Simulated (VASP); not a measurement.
# MnRh (Pm-3m) in VASP: further runs

MnRh is run at these levels: PBEsol; tasks: single point.

All numbers are computed with VASP 6.6.1; they aren't measurements. Logs are shortened: lines on timing, memory, paths and dates and some standing lists are left out, and cuts for length are marked.

### Step 1. The cell of the first run

Symmetry: Pm-3m, No. 221, cubic system. The conventional cell has a = 2.714 Å, b = 2.714 Å, c = 2.714 Å, α = 90.00°, β = 90.00°, γ = 90.00°. Mn (site symmetry m-3m) has 8 Rh at 2.35 Å and 6 Mn at 2.71 Å within 3.1 Å. Rh (site symmetry m-3m) has 8 Mn at 2.35 Å and 6 Rh at 2.71 Å within 3.1 Å.

### Step 2. Single point, PBEsol, collinear spin, ferromagnetic start

Contents of INCAR:

```
PREC = Accurate
ENCUT = 520
EDIFF = 1E-6
ISMEAR = 0
SIGMA = 0.15
LREAL = False
LASPH = True
NELM = 150
ALGO = Fast
ISIF = 2
LWAVE = False
LCHARG = True
ISPIN = 2
MAGMOM = 2.45 0.7
LORBIT = 11
NUPDOWN = 3.15
LMAXMIX = 4
GGA = PS
LELF = True
LVHAR = True
NBANDS = 25
```

Contents of KPOINTS:

```
Automatic mesh
0
Gamma
  16 16 16
```

Contents of POSCAR:

```
MnRh
1.0
    2.7143271330      0.0000000000      0.0000000000
    0.0000000000      2.7143271330      0.0000000000
    0.0000000000      0.0000000000      2.7143271330
Mn Rh
1 1
Direct
    0.0000000000      0.0000000000      0.0000000000
    0.5000000000      0.5000000000      0.5000000000
```

Potentials or basis: VASP PAW PBE potentials, release 64 (Mn_pv, Rh_pv).

Started as:

```bash
cat potpaw_PBE.64/Mn_pv/POTCAR potpaw_PBE.64/Rh_pv/POTCAR > POTCAR
mpirun -np 1 vasp_std > vasp.out
```

OUTCAR:

```text
PREC = Accurate
   ENCUT = 520
   EDIFF = 1E-6
   ISMEAR = 0
   LREAL = False
   LASPH = True
   NELM = 150
   ISIF = 2
   ISPIN = 2
   LORBIT = 11
   NUPDOWN = 3.15
   GGA = PS

 ion  position               nearest neighbor table
   1  0.000  0.000  0.000-   2 2.35   2 2.35   2 2.35   2 2.35   2 2.35   2 2.35   2 2.35   2 2.35

   2  0.500  0.500  0.500-   1 2.35   1 2.35   1 2.35   1 2.35   1 2.35   1 2.35   1 2.35   1 2.35

  LATTYP: Found a simple cubic cell.
 ALAT       =     2.7143271330

  Lattice vectors:

 A1 = (   2.7143271330,   0.0000000000,   0.0000000000)
 A2 = (   0.0000000000,   2.7143271330,   0.0000000000)
 A3 = (   0.0000000000,   0.0000000000,   2.7143271330)

Analysis of symmetry for initial positions (statically):
=====================================================================
 Subroutine PRICEL returns:
 Original cell was already a primitive cell.

 Routine SETGRP: Setting up the symmetry group for a
 simple cubic supercell.

 Subroutine GETGRP returns: Found 48 space group operations
 (whereof 48 operations were pure point group operations)
 out of a pool of 48 trial point group operations.

The static configuration has the point symmetry O_h .

Analysis of symmetry for dynamics (positions and initial velocities):
=====================================================================
 Subroutine PRICEL returns:
 Original cell was already a primitive cell.

 Routine SETGRP: Setting up the symmetry group for a
 simple cubic supercell.

 Subroutine GETGRP returns: Found 48 space group operations
 (whereof 48 operations were pure point group operations)
 out of a pool of 48 trial point group operations.

The dynamic configuration has the point symmetry O_h .

Analysis of structural, dynamic, and magnetic symmetry:
=====================================================================
 Subroutine PRICEL returns:
 Original cell was already a primitive cell.

 Routine SETGRP: Setting up the symmetry group for a
 simple cubic supercell.

 Subroutine GETGRP returns: Found 48 space group operations
 (whereof 48 operations were pure point group operations)
 out of a pool of 48 trial point group operations.

The overall configuration has the point symmetry O_h .

 Subroutine INISYM returns: Found 48 space group operations
 (whereof 48 operations are pure point group operations),
 and found     1 'primitive' translations

----------------------------------------------------------------------------------------

                                     Primitive cell

  volume of cell :      19.9980

  direct lattice vectors                    reciprocal lattice vectors
     2.714327133  0.000000000  0.000000000     0.368415431  0.000000000  0.000000000
     0.000000000  2.714327133  0.000000000     0.000000000  0.368415431  0.000000000
     0.000000000  0.000000000  2.714327133     0.000000000  0.000000000  0.368415431

  length of vectors
     2.714327133  2.714327133  2.714327133     0.368415431  0.368415431  0.368415431

  position of ions in fractional coordinates (direct lattice)
     0.000000000  0.000000000  0.000000000
     0.500000000  0.500000000  0.500000000

  ion indices of the primitive-cell ions
   primitive index   ion index
                 1           1
                 2           2

----------------------------------------------------------------------------------------

 KPOINTS: Automatic mesh

Automatic generation of k-mesh.
 Grid dimensions read from file:
 generate k-points for:   16   16   16

 Generating k-lattice:

  Cartesian coordinates                     Fractional coordinates (reciprocal lattice)
     0.023025964  0.000000000  0.000000000     0.062500000  0.000000000  0.000000000
     0.000000000  0.023025964  0.000000000     0.000000000  0.062500000  0.000000000
     0.000000000  0.000000000  0.023025964     0.000000000  0.000000000  0.062500000

  Length of vectors
     0.023025964  0.023025964  0.023025964

  Shift w.r.t. Gamma in fractional coordinates (k-lattice)
     0.000000000  0.000000000  0.000000000

 Subroutine IBZKPT returns following result:
 ===========================================

 Found    165 irreducible k-points:

 Following reciprocal coordinates:
            Coordinates               Weight
  0.000000  0.000000  0.000000      1.000000
  0.062500  0.000000  0.000000      6.000000
  0.125000  0.000000  0.000000      6.000000
  0.187500  0.000000  0.000000      6.000000
  0.250000  0.000000  0.000000      6.000000
  0.312500  0.000000  0.000000      6.000000
[... 16 lines left out ...]
  0.437500  0.125000  0.000000     24.000000
  0.500000  0.125000  0.000000     12.000000
 [... further k-points ...]
   k-points           NKPTS =    165   k-points in BZ     NKDIM =    165   number of bands    NBANDS=     25
   number of dos      NEDOS =    301   number of ions     NIONS =      2
   total plane-waves  NPLWV =   8000
   dimension x,y,z NGX =    20 NGY =   20 NGZ =   20
   dimension x,y,z NGXF=    40 NGYF=   40 NGZF=   40
   ions per type =               1   1
   NGX,Y,Z   is equivalent  to a cutoff of  12.25, 12.25, 12.25 a.u.
   NGXF,Y,Z  is equivalent  to a cutoff of  24.50, 24.50, 24.50 a.u.
 SYSTEM =  unknown system
   PREC   = accura    normal or accurate (medium, high low for compatibility)
   ISTART =      0    job   : 0-new  1-cont  2-samecut
   ICHARG =      2    charge: 1-file 2-atom 10-const
   ISPIN  =      2    spin polarized calculation?
   LNONCOLLINEAR =      F non collinear calculations
   LSORBIT =      F    spin-orbit coupling
   LASPH  =      T    aspherical Exc in radial PAW
   ENCUT  =  520.0 eV  38.22 Ry    6.18 a.u.   5.05  5.05  5.05*2*pi/ulx,y,z
   NELM   =    150;   NELMIN=  2; NELMDL= -5     # of ELM steps
   EDIFF  = 0.1E-05   stopping-criterion for ELM
   LREAL  =      F    real-space projection
[... 7 lines left out ...]
   TEBEG  =    0.0;   TEEND  =   0.0 temperature during run
   PSTRESS=    0.0 pullay stress
   NELECT =      28.0000    total number of electrons
   NUPDOWN=       3.1500    fix difference up-down
   EMIN   =  10.00;   EMAX   =-10.00  energy-range for DOS
   EFERMI =   0.00;   METHOD = LEGACY
   ISMEAR =     0;   SIGMA  =   0.15  broadening in eV -4-tet -1-fermi 0-gaus
   EFERMI_NEDOS =   21; number of points for ismear=-14 and -15
   IALGO  =     68    algorithm
   IMIX   =      4    mixing-type and parameters
     AMIX     =   0.40;   BMIX     =  1.00
     AMIX_MAG =   1.60;   BMIX_MAG =  1.00
  volume/ion in A,a.u.               =      10.00        67.48
  Fermi-wavevector in a.u.,A,eV,Ry     =   1.831465  3.460967 45.637539  3.354265
  Thomas-Fermi vector in A             =   2.885714
   LORBIT       =     11    0 simple, 1 ext, 2 COOP (PROOUT), +10 PAW based schemes
   GGA     = PS    functional components
   LHFCALC =     F    Hartree Fock is set to
   AEXX    =    0.0000 exact exchange contribution
   IVDW    =     0    specifies the selected vdW correction
   LEPSILON=     F    determine dielectric tensor
   LRPA    =     F    only Hartree local field effects (RPA)
 spin polarized calculation
 RMM-DIIS sequential band-by-band and
 Gauss-broadening in eV      SIGMA  =   0.15
  energy-cutoff  :      520.00
  volume of cell :       20.00
 maximum number of plane-waves:       554
   NGX = 11   NGY = 11   NGZ = 11

 number of electron      28.0000034 magnetization       3.1500010

 Free energy of the ion-electron system (eV)
  ---------------------------------------------------
  ext. energy  EPLUGINS =         0.00000000
  ---------------------------------------------------
  free energy    TOTEN  =       -16.15926409 eV

  energy without entropy =      -16.13430464  energy(sigma->0) =      -16.14678437

 E-fermi :  15.4119     XC(G=0): -15.4810

 val. band max:       15.4114431691   @ k =   0.4375   0.0625   0.0000
 cond. band min:      15.3968242038   @ k =   0.4375   0.1875   0.1875
 fundamental gap:     -0.0146189653
 Fermi energy:        15.3944440377

 spin component 1

 k-point     1 :       0.0000    0.0000    0.0000
  band No.  band energies     occupation
      1     -34.0224      1.00000
      2     -34.0224      1.00000
      3     -34.0224      1.00000
      4     -32.1098      1.00000
      5     -32.1098      1.00000
      6     -32.1098      1.00000
[... 17 lines left out ...]
     24      36.0659      0.00000
     25      36.0659      0.00000

 k-point     2 :       0.0625    0.0000    0.0000
  band No.  band energies     occupation
      1     -34.0252      1.00000
      2     -34.0174      1.00000
      3     -34.0174      1.00000
      4     -32.1297      1.00000
      5     -32.1138      1.00000
      6     -32.1138      1.00000
[... 17 lines left out ...]
     24      36.2084      0.00000
     25      36.7357      0.00000

 k-point     3 :       0.1250    0.0000    0.0000
  band No.  band energies     occupation
      1     -34.0330      1.00000
      2     -34.0029      1.00000
      3     -34.0029      1.00000
      4     -32.1865      1.00000
      5     -32.1252      1.00000
      6     -32.1252      1.00000
[... 552 lines left out ...]
 k-point    23 :       0.4375    0.1250    0.0000
  band No.  band energies     occupation
      1     -34.1124      1.00000
      2     -33.9577      1.00000
      3     -33.8835      1.00000
      4     -32.5654      1.00000
      5     -32.2308      1.00000
      6     -32.2135      1.00000
[... 17 lines left out ...]
     24      37.0034      0.00000
     25      38.6717      0.00000

 k-point    24 :       0.5000    0.1250    0.0000
  band No.  band energies     occupation
      1     -34.1112      1.00000
      2     -33.9610      1.00000
      3     -33.8785      1.00000
      4     -32.5787      1.00000
      5     -32.2355      1.00000
      6     -32.2172      1.00000
[... 17 lines left out ...]
     24      37.1630      0.00000
     25      38.7043      0.00000

 [... further k-points ...]

 spin component 2

 k-point     1 :       0.0000    0.0000    0.0000
  band No.  band energies     occupation
      1     -32.0512      1.00000
      2     -32.0512      1.00000
      3     -32.0512      1.00000
      4     -30.9147      1.00000
      5     -30.9147      1.00000
      6     -30.9147      1.00000
[... 17 lines left out ...]
     24      36.8454      0.00000
     25      36.8500      0.00000

 k-point     2 :       0.0625    0.0000    0.0000
  band No.  band energies     occupation
      1     -32.0556      1.00000
      2     -32.0417      1.00000
      3     -32.0417      1.00000
      4     -30.9342      1.00000
      5     -30.9231      1.00000
      6     -30.9231      1.00000
[... 17 lines left out ...]
     24      36.9397      0.00000
     25      37.3182      0.00000

 k-point     3 :       0.1250    0.0000    0.0000
  band No.  band energies     occupation
      1     -32.0677      1.00000
      2     -32.0138      1.00000
      3     -32.0138      1.00000
      4     -30.9899      1.00000
      5     -30.9480      1.00000
      6     -30.9480      1.00000
[... 552 lines left out ...]
 k-point    23 :       0.4375    0.1250    0.0000
  band No.  band energies     occupation
      1     -32.2102      1.00000
      2     -31.9147      1.00000
      3     -31.7180      1.00000
      4     -31.3028      1.00000
      5     -31.2115      1.00000
      6     -31.1345      1.00000
[... 17 lines left out ...]
     24      37.4683      0.00000
     25      39.2211      0.00000

 k-point    24 :       0.5000    0.1250    0.0000
  band No.  band energies     occupation
      1     -32.2081      1.00000
      2     -31.9294      1.00000
      3     -31.6995      1.00000
      4     -31.2732      1.00000
      5     -31.2288      1.00000
      6     -31.1727      1.00000
[... 17 lines left out ...]
     24      37.7881      0.00000
     25      39.3783      0.00000

 [... further k-points ...]

------------------------ aborting loop because EDIFF is reached ----------------------------------------

  FORCE on cell =-STRESS in cart. coord.  units (eV):
  Direction    XX          YY          ZZ          XY          YZ          ZX
  --------------------------------------------------------------------------------------
  -------------------------------------------------------------------------------------
  Total       14.0248374     14.0248374     14.0248374     -0.0000000      0.0000000      0.0000000
  in kB     1123.6261906   1123.6261906   1123.6261906     -0.0000000      0.0000000      0.0000000
  external PRESSURE =    1123.6261906 kB  Pullay stress =       0.0000000 kB

 VOLUME and BASIS-vectors are now :
 -----------------------------------------------------------------------------
  energy-cutoff  :      520.00
  volume of cell :       20.00
      direct lattice vectors                 reciprocal lattice vectors
     2.714327133  0.000000000  0.000000000     0.368415431  0.000000000  0.000000000
     0.000000000  2.714327133  0.000000000     0.000000000  0.368415431  0.000000000
     0.000000000  0.000000000  2.714327133     0.000000000  0.000000000  0.368415431

 POSITION                                       TOTAL-FORCE (eV/Angst)
 -----------------------------------------------------------------------------------
      0.00000      0.00000      0.00000         0.000000      0.000000      0.000000
      1.35716      1.35716      1.35716         0.000000      0.000000      0.000000
 -----------------------------------------------------------------------------------
    total drift:                               -0.000000      0.000000     -0.000000

  FREE ENERGIE OF THE ION-ELECTRON SYSTEM (eV)
  ---------------------------------------------------
  free  energy   TOTEN  =       -16.1592640916 eV

  energy  without entropy=      -16.1343046407  energy(sigma->0) =      -16.14678437

 total charge

# of ion       s       p       d       tot
------------------------------------------
    1        0.471   6.504   5.335  12.310
    2        0.544   6.507   7.388  14.439
--------------------------------------------------
tot          1.015  13.010  12.723  26.749

 magnetization (x)

# of ion       s       p       d       tot
------------------------------------------
    1        0.007   0.014   2.473   2.494
    2       -0.007  -0.003   0.603   0.592
--------------------------------------------------
tot         -0.001   0.011   3.076   3.086
```

Run time: 50 s. Hardware: 1 thread of Intel Xeon 6975P-C (Granite Rapids), shared host; peak memory 0.23 GiB.

Results:

| Quantity | Value |
| --- | --- |
| Free energy | -16.1593 eV |
| Pressure | 112.4 GPa |
| Net moment | 3.15 μB per cell |
| Site moments | Mn +2.49; Rh +0.59 μB |
| Valence electrons inside the program's atomic spheres | Mn 12.31; Rh 14.44 |

Caveat: the PAW data sets were made with another functional, which shifts forces and pressure a little; the total moment is fixed, so each spin has its own Fermi level.

[end of part 1 of 2]
